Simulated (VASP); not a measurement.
# ZrHg (P4/mmm) in VASP: further runs

Runs on ZrHg. Level: r2SCAN. Tasks: single point.

Program: VASP 6.6.1. These are calculated values, not measurements. Logs are shortened: lines on timing, memory, paths and dates and some standing lists are left out, and cuts for length are marked.

## 1. The cell of the first run

The structure is tetragonal, space group P4/mmm (No. 123). Conventional cell: a = 3.147 Å, b = 3.147 Å, c = 4.170 Å, α = 90.00°, β = 90.00°, γ = 90.00°. Within 4.0 Å of Zr (site symmetry 4/mmm) lie 8 Hg at 3.05 Å and 4 Zr at 3.15 Å. Within 4.0 Å of Hg (site symmetry 4/mmm) lie 8 Zr at 3.05 Å and 4 Hg at 3.15 Å.

## 2. Single point, r2SCAN

Contents of POSCAR:

```
ZrHg
1.0
    3.1470000000      0.0000000000      0.0000000000
    0.0000000000      3.1470000000      0.0000000000
    0.0000000000      0.0000000000      4.1700000000
Zr Hg
1 1
Direct
    0.5000000000      0.5000000000      0.5000000000
    0.0000000000      0.0000000000      0.0000000000
```

Contents of INCAR.step1:

```
SYSTEM = ZrHg
PREC     = Accurate       ! precision mode
ENCUT    = 440            ! plane-wave cutoff, eV
ISMEAR   = -1             ! smearing method
SIGMA    = 0.05           ! smearing width, eV
LREAL    = .FALSE.        ! projectors in reciprocal space
LASPH    = .TRUE.         ! aspherical terms in the spheres
NELM     = 120            ! most SCF steps
NBANDS   = 19             ! bands
GGA      = PE             ! functional
ALGO     = Normal         ! electronic algorithm
EDIFF    = 1E-5           ! SCF threshold, eV
LWAVE    = .TRUE.         ! write WAVECAR
LCHARG   = .FALSE.        ! write CHGCAR
GGA_COMPAT= .FALSE.
```

Contents of INCAR.step2:

```
SYSTEM = ZrHg
PREC     = Accurate       ! precision mode
ENCUT    = 440            ! plane-wave cutoff, eV
EDIFF    = 1E-6           ! SCF threshold, eV
ISMEAR   = -1             ! smearing method
SIGMA    = 0.05           ! smearing width, eV
LREAL    = .FALSE.        ! projectors in reciprocal space
LASPH    = .TRUE.         ! aspherical terms in the spheres
NELM     = 120            ! most SCF steps
ALGO     = Normal         ! electronic algorithm
ISIF     = 2              ! what is computed and relaxed
LWAVE    = .FALSE.        ! write WAVECAR
LCHARG   = .FALSE.        ! write CHGCAR
METAGGA  = R2SCAN         ! meta-GGA
LMIXTAU  = .TRUE.       
NBANDS   = 19             ! bands
ISTART   = 1            
GGA_COMPAT= .FALSE.
```

Contents of KPOINTS:

```
regular mesh
0
G
  7 7 6
  0 0 0
```

Potentials or basis: VASP PAW PBE potentials, release 64 (Zr_sv, Hg).

Started as:

```bash
cat potpaw_PBE.64/Zr_sv/POTCAR potpaw_PBE.64/Hg/POTCAR > POTCAR
cp INCAR.step1 INCAR
mpirun -np 1 vasp_std > vasp.out
cp INCAR.step2 INCAR
mpirun -np 1 vasp_std > vasp.out
```

OUTCAR:

```text
SYSTEM = ZrHg
   PREC = Accurate
   ENCUT = 440
   EDIFF = 1E-6
   ISMEAR = -1
   LREAL = .FALSE.
   LASPH = .TRUE.
   NELM = 120
   ISIF = 2
   METAGGA = R2SCAN
   ISTART = 1

 ion  position               nearest neighbor table
   1  0.500  0.500  0.500-   2 3.05   2 3.05   2 3.05   2 3.05   2 3.05   2 3.05   2 3.05   2 3.05

   2  0.000  0.000  0.000-   1 3.05   1 3.05   1 3.05   1 3.05   1 3.05   1 3.05   1 3.05   1 3.05

  LATTYP: Found a simple tetragonal cell.
 ALAT       =     3.1470000000
 C/A-ratio  =     1.3250714967

  Lattice vectors:

 A1 = (   3.1470000000,   0.0000000000,   0.0000000000)
 A2 = (   0.0000000000,   3.1470000000,   0.0000000000)
 A3 = (   0.0000000000,   0.0000000000,   4.1700000000)

Analysis of symmetry for initial positions (statically):
=====================================================================
 Subroutine PRICEL returns:
 Original cell was already a primitive cell.

 Routine SETGRP: Setting up the symmetry group for a
 simple tetragonal supercell.

 Subroutine GETGRP returns: Found 16 space group operations
 (whereof 16 operations were pure point group operations)
 out of a pool of 16 trial point group operations.

The static configuration has the point symmetry D_4h.

Analysis of symmetry for dynamics (positions and initial velocities):
=====================================================================
 Subroutine PRICEL returns:
 Original cell was already a primitive cell.

 Routine SETGRP: Setting up the symmetry group for a
 simple tetragonal supercell.

 Subroutine GETGRP returns: Found 16 space group operations
 (whereof 16 operations were pure point group operations)
 out of a pool of 16 trial point group operations.

The dynamic configuration has the point symmetry D_4h.

 Subroutine INISYM returns: Found 16 space group operations
 (whereof 16 operations are pure point group operations),
 and found     1 'primitive' translations

----------------------------------------------------------------------------------------

                                     Primitive cell

  volume of cell :      41.2980

  direct lattice vectors                    reciprocal lattice vectors
     3.147000000  0.000000000  0.000000000     0.317762949  0.000000000  0.000000000
     0.000000000  3.147000000  0.000000000     0.000000000  0.317762949  0.000000000
     0.000000000  0.000000000  4.170000000     0.000000000  0.000000000  0.239808153

  length of vectors
     3.147000000  3.147000000  4.170000000     0.317762949  0.317762949  0.239808153

  position of ions in fractional coordinates (direct lattice)
     0.500000000  0.500000000  0.500000000
     0.000000000  0.000000000  0.000000000

  ion indices of the primitive-cell ions
   primitive index   ion index
                 1           1
                 2           2

----------------------------------------------------------------------------------------

 KPOINTS: regular mesh

Automatic generation of k-mesh.
 Grid dimensions read from file:
 generate k-points for:    7    7    6

 Generating k-lattice:

  Cartesian coordinates                     Fractional coordinates (reciprocal lattice)
     0.045394707  0.000000000  0.000000000     0.142857143  0.000000000  0.000000000
     0.000000000  0.045394707  0.000000000     0.000000000  0.142857143  0.000000000
     0.000000000  0.000000000  0.039968026     0.000000000  0.000000000  0.166666667

  Length of vectors
     0.045394707  0.045394707  0.039968026

  Shift w.r.t. Gamma in fractional coordinates (k-lattice)
     0.000000000  0.000000000  0.000000000

 Subroutine IBZKPT returns following result:
 ===========================================

 Found     40 irreducible k-points:

 Following reciprocal coordinates:
            Coordinates               Weight
  0.000000  0.000000  0.000000      1.000000
  0.142857  0.000000  0.000000      4.000000
  0.285714  0.000000  0.000000      4.000000
  0.428571  0.000000  0.000000      4.000000
  0.142857  0.142857  0.000000      4.000000
  0.285714  0.142857  0.000000      8.000000
[... 16 lines left out ...]
  0.285714  0.000000  0.333333      8.000000
  0.428571  0.000000  0.333333      8.000000
 [... further k-points ...]
   k-points           NKPTS =     40   k-points in BZ     NKDIM =     40   number of bands    NBANDS=     19
   number of dos      NEDOS =    301   number of ions     NIONS =      2
   total plane-waves  NPLWV =  17280
   dimension x,y,z NGX =    24 NGY =   24 NGZ =   30
   dimension x,y,z NGXF=    48 NGYF=   48 NGZF=   60
   ions per type =               1   1
   NGX,Y,Z   is equivalent  to a cutoff of  12.68, 12.68, 11.96 a.u.
   NGXF,Y,Z  is equivalent  to a cutoff of  25.36, 25.36, 23.92 a.u.
 SYSTEM =  ZrHg
   PREC   = accura    normal or accurate (medium, high low for compatibility)
   ISTART =      1    job   : 0-new  1-cont  2-samecut
   ICHARG =      0    charge: 1-file 2-atom 10-const
   ISPIN  =      1    spin polarized calculation?
   LNONCOLLINEAR =      F non collinear calculations
   LSORBIT =      F    spin-orbit coupling
   LASPH  =      T    aspherical Exc in radial PAW
   ENCUT  =  440.0 eV  32.34 Ry    5.69 a.u.   5.38  5.38  7.13*2*pi/ulx,y,z
   NELM   =    120;   NELMIN=  2; NELMDL=  0     # of ELM steps
   EDIFF  = 0.1E-05   stopping-criterion for ELM
   LREAL  =      F    real-space projection
   EDIFFG = 0.1E-04   stopping-criterion for IOM
   NSW    =      0    number of steps for IOM
   IBRION =     -1    ionic relax: 0-MD 1-quasi-New 2-CG
   NFREE  =      0    steps in history (QN), initial steepest desc. (CG)
   ISIF   =      2    stress and relaxation
   ISYM   =      2    0-nonsym 1-usesym 2-fastsym
   POTIM  = 0.5000    time-step for ionic-motion
   TEBEG  =    0.0;   TEEND  =   0.0 temperature during run
   PSTRESS=    0.0 pullay stress
   NELECT =      24.0000    total number of electrons
   NUPDOWN=      -1.0000    fix difference up-down
   EMIN   =  10.00;   EMAX   =-10.00  energy-range for DOS
   EFERMI =   0.00;   METHOD = LEGACY
   ISMEAR =    -1;   SIGMA  =   0.05  broadening in eV -4-tet -1-fermi 0-gaus
   EFERMI_NEDOS =   21; number of points for ismear=-14 and -15
   IALGO  =     38    algorithm
   IMIX   =      4    mixing-type and parameters
     AMIX     =   0.40;   BMIX     =  1.00
     AMIX_MAG =   1.60;   BMIX_MAG =  1.00
  volume/ion in A,a.u.               =      20.65       139.35
  Fermi-wavevector in a.u.,A,eV,Ry     =   1.366162  2.581671 25.393879  1.866397
  Thomas-Fermi vector in A             =   2.492326
   LORBIT       =      0    0 simple, 1 ext, 2 COOP (PROOUT), +10 PAW based schemes
   METAGGA = R2SCAN    functional components
   LHFCALC =     F    Hartree Fock is set to
   AEXX    =    0.0000 exact exchange contribution
   IVDW    =     0    specifies the selected vdW correction
   LEPSILON=     F    determine dielectric tensor
   LRPA    =     F    only Hartree local field effects (RPA)
 non-spin polarized calculation
  energy-cutoff  :      440.00
  volume of cell :       41.30
 maximum number of plane-waves:       884
 NGX is ok and might be reduce to    24
   NGX = 11   NGY = 11   NGZ = 15

 number of electron      24.0000001 magnetization

 Free energy of the ion-electron system (eV)
  ---------------------------------------------------
  ext. energy  EPLUGINS =         0.00000000
  ---------------------------------------------------
  free energy    TOTEN  =       -72.56038321 eV

  energy without entropy =      -72.54451244  energy(sigma->0) =      -72.55244782

 E-fermi :   7.2858     XC(G=0): -12.6074

 val. band max:        7.2776816718   @ k =   0.2857   0.1429   0.0000
 cond. band min:       7.3108593857   @ k =   0.2857   0.1429   0.3333
 fundamental gap:      0.0331777139
 Fermi energy:         7.2858288572

 k-point     1 :       0.0000    0.0000    0.0000
  band No.  band energies     occupation
      1     -43.4410      2.00000
      2     -20.9317      2.00000
      3     -20.3979      2.00000
      4     -20.3979      2.00000
      5      -2.1362      2.00000
      6      -1.5291      2.00000
[... 11 lines left out ...]
     18      15.4026      0.00000
     19      16.4375      0.00000

 k-point     2 :       0.1429    0.0000    0.0000
  band No.  band energies     occupation
      1     -43.4290      2.00000
      2     -20.9193      2.00000
      3     -20.5279      2.00000
      4     -20.3876      2.00000
      5      -1.7748      2.00000
      6      -1.3209      2.00000
[... 11 lines left out ...]
     18      16.4716      0.00000
     19      17.1030      0.00000

 k-point     3 :       0.2857    0.0000    0.0000
  band No.  band energies     occupation
      1     -43.4019      2.00000
      2     -20.8913      2.00000
      3     -20.8107      2.00000
      4     -20.3643      2.00000
      5      -1.4100      2.00000
      6      -0.7140      2.00000
[... 11 lines left out ...]
     18      16.6522      0.00000
     19      18.6613      0.00000

 k-point     4 :       0.4286    0.0000    0.0000
  band No.  band energies     occupation
      1     -43.3801      2.00000
      2     -21.0288      2.00000
      3     -20.8687      2.00000
      4     -20.3455      2.00000
      5      -1.2579      2.00000
      6      -0.8380      2.00000
[... 11 lines left out ...]
     18      16.6956      0.00000
     19      19.7443      0.00000

 k-point     5 :       0.1429    0.1429    0.0000
  band No.  band energies     occupation
      1     -43.4171      2.00000
      2     -20.9064      2.00000
      3     -20.5240      2.00000
      4     -20.5076      2.00000
      5      -1.3609      2.00000
      6      -1.2045      2.00000
[... 11 lines left out ...]
     18      14.3031      0.00000
     19      17.8446      0.00000
[... 334 lines left out ...]
      2     -20.9792      2.00000
      3     -20.3989      2.00000
      4     -20.3989      2.00000
      5      -1.5575      2.00000
      6      -1.4572      2.00000
[... 11 lines left out ...]
     18      18.4749      0.00000
     19      19.9580      0.00000

 k-point    22 :       0.1429    0.0000    0.3333
  band No.  band energies     occupation
      1     -43.4274      2.00000
      2     -20.9622      2.00000
      3     -20.5258      2.00000
      4     -20.3878      2.00000
      5      -1.4710      2.00000
      6      -1.1407      2.00000
[... 11 lines left out ...]
     18      18.8814      0.00000
     19      19.8174      0.00000

 k-point    23 :       0.2857    0.0000    0.3333
  band No.  band energies     occupation
      1     -43.4008      2.00000
      2     -20.9238      2.00000
      3     -20.8021      2.00000
      4     -20.3628      2.00000
      5      -1.4164      2.00000
      6      -0.9189      2.00000
[... 11 lines left out ...]
     18      17.4813      0.00000
     19      19.6264      0.00000

 k-point    24 :       0.4286    0.0000    0.3333
  band No.  band energies     occupation
      1     -43.3793      2.00000
      2     -21.0160      2.00000
      3     -20.8924      2.00000
      4     -20.3426      2.00000
      5      -1.3758      2.00000
      6      -1.1751      2.00000
[... 11 lines left out ...]
     18      15.9821      0.00000
     19      19.8937      0.00000

 [... further k-points ...]
[... 5 lines left out ...]
  --------------------------------------------------------------------------------------
  -------------------------------------------------------------------------------------
  Total        0.9058008      0.9058008      1.0998375      0.0000000      0.0000000      0.0000000
  in kB       35.1409699     35.1409699     42.6687146      0.0000000      0.0000000      0.0000000
  external PRESSURE =      37.6502182 kB  Pullay stress =       0.0000000 kB

 VOLUME and BASIS-vectors are now :
 -----------------------------------------------------------------------------
  energy-cutoff  :      440.00
  volume of cell :       41.30
      direct lattice vectors                 reciprocal lattice vectors
     3.147000000  0.000000000  0.000000000     0.317762949  0.000000000  0.000000000
     0.000000000  3.147000000  0.000000000     0.000000000  0.317762949  0.000000000
     0.000000000  0.000000000  4.170000000     0.000000000  0.000000000  0.239808153

 POSITION                                       TOTAL-FORCE (eV/Angst)
 -----------------------------------------------------------------------------------
      1.57350      1.57350      2.08500         0.000000      0.000000      0.000000
      0.00000      0.00000      0.00000         0.000000      0.000000      0.000000
 -----------------------------------------------------------------------------------
    total drift:                                0.000000      0.000000     -0.000000

  FREE ENERGIE OF THE ION-ELECTRON SYSTEM (eV)
  ---------------------------------------------------
  free  energy   TOTEN  =       -72.5603832103 eV

  energy  without entropy=      -72.5445124379  energy(sigma->0) =      -72.55244782
```

Wall time 61 s (1 thread of Intel Xeon (Emerald Rapids), shared host); peak memory 0.17 GiB.

Results:

| Property | Result |
| --- | --- |
| Free energy | -72.5604 eV |
| Pressure | 3.8 GPa |
| Band gap on the k mesh | zero (bands 12 and 13 overlap by 1.11 eV) |

Stress tensor (GPa, compression positive):
```
3.51 0.00 0.00
0.00 3.51 0.00
0.00 0.00 4.27
```

Levels at points of the mesh, in eV from the Fermi level:
```csv
k point,band 9,band 10,band 11,band 12,band 13,band 14,band 15,band 16
"(0.00, 0.00, 0.00)",-7.58,-7.16,-0.93,-0.53,1.60,3.52,3.52,4.64
"(0.00, 0.00, 0.50)",-7.14,-6.67,-4.77,-1.29,1.53,2.02,2.02,4.52
```

Caveat: the cell stands under pressure; the PAW data sets were made with another functional, which shifts forces and pressure a little; spin-orbit coupling is left out, which moves the levels of the heavy elements.

## 3. Single point, r2SCAN

Changes to POSCAR since step 2:

```diff
@@ -8,3 +8,3 @@
 Direct
-    0.5000000000      0.5000000000      0.5000000000
+    1.5000000000      0.5000000000      0.5000000000
     0.0000000000      0.0000000000      0.0000000000
```

Contents of INCAR.step1:

```
  PREC = Accurate
  ENCUT = 440
  ISMEAR = -1
  SIGMA = 0.05
  LREAL = False
  LASPH = True
  NELM = 120
  NBANDS = 19
  GGA = PE
  ALGO = Normal
  EDIFF = 1E-5
  LWAVE = True
  LCHARG = False
  GGA_COMPAT = False
```

Contents of INCAR.step2:

```
  PREC = Accurate
  ENCUT = 440
  EDIFF = 1E-6
  ISMEAR = -1
  SIGMA = 0.05
  LREAL = False
  LASPH = True
  NELM = 120
  ALGO = Normal
  ISIF = 2
  LWAVE = False
  LCHARG = False
  METAGGA = R2SCAN
  LMIXTAU = True
  NBANDS = 19
  ISTART = 1
  GGA_COMPAT = False
```

Contents of KPOINTS:

```
regular mesh
0
Gamma
  7 7 6
```

Potentials or basis: VASP PAW PBE potentials, release 64 (Zr_sv, Hg).

Started as:

```bash
cat potpaw_PBE.64/Zr_sv/POTCAR potpaw_PBE.64/Hg/POTCAR > POTCAR
cp INCAR.step1 INCAR
mpirun -np 1 vasp_std > vasp.out
cp INCAR.step2 INCAR
mpirun -np 1 vasp_std > vasp.out
```

Run time: 50 s. Hardware: 1 thread of Intel Xeon 8481C, shared host; peak memory 0.17 GiB.

It converged, with:

```yaml
Free_energy: -72.5604 eV
Pressure: 3.8 GPa
Band_gap_on_the_k_mesh: zero (bands 12 and 13 overlap by 1.11 eV)
```

Stress tensor (GPa, compression positive):
```
3.51 0.00 0.00
0.00 3.51 0.00
0.00 0.00 4.27
```

Levels at points of the mesh, in eV from the Fermi level:
| k point | band 9 | band 10 | band 11 | band 12 | band 13 | band 14 | band 15 | band 16 |
| --- | --- | --- | --- | --- | --- | --- | --- | --- |
| (0.00, 0.00, 0.00) | -7.58 | -7.16 | -0.93 | -0.53 | 1.60 | 3.52 | 3.52 | 4.64 |
| (0.00, 0.00, 0.50) | -7.14 | -6.67 | -4.77 | -1.29 | 1.53 | 2.02 | 2.02 | 4.52 |

Caveat: the cell stands under pressure; the PAW data sets were made with another functional, which shifts forces and pressure a little; spin-orbit coupling is left out, which moves the levels of the heavy elements.

The gap in the log of VASP goes by the Fermi energy; the results here count the filled bands.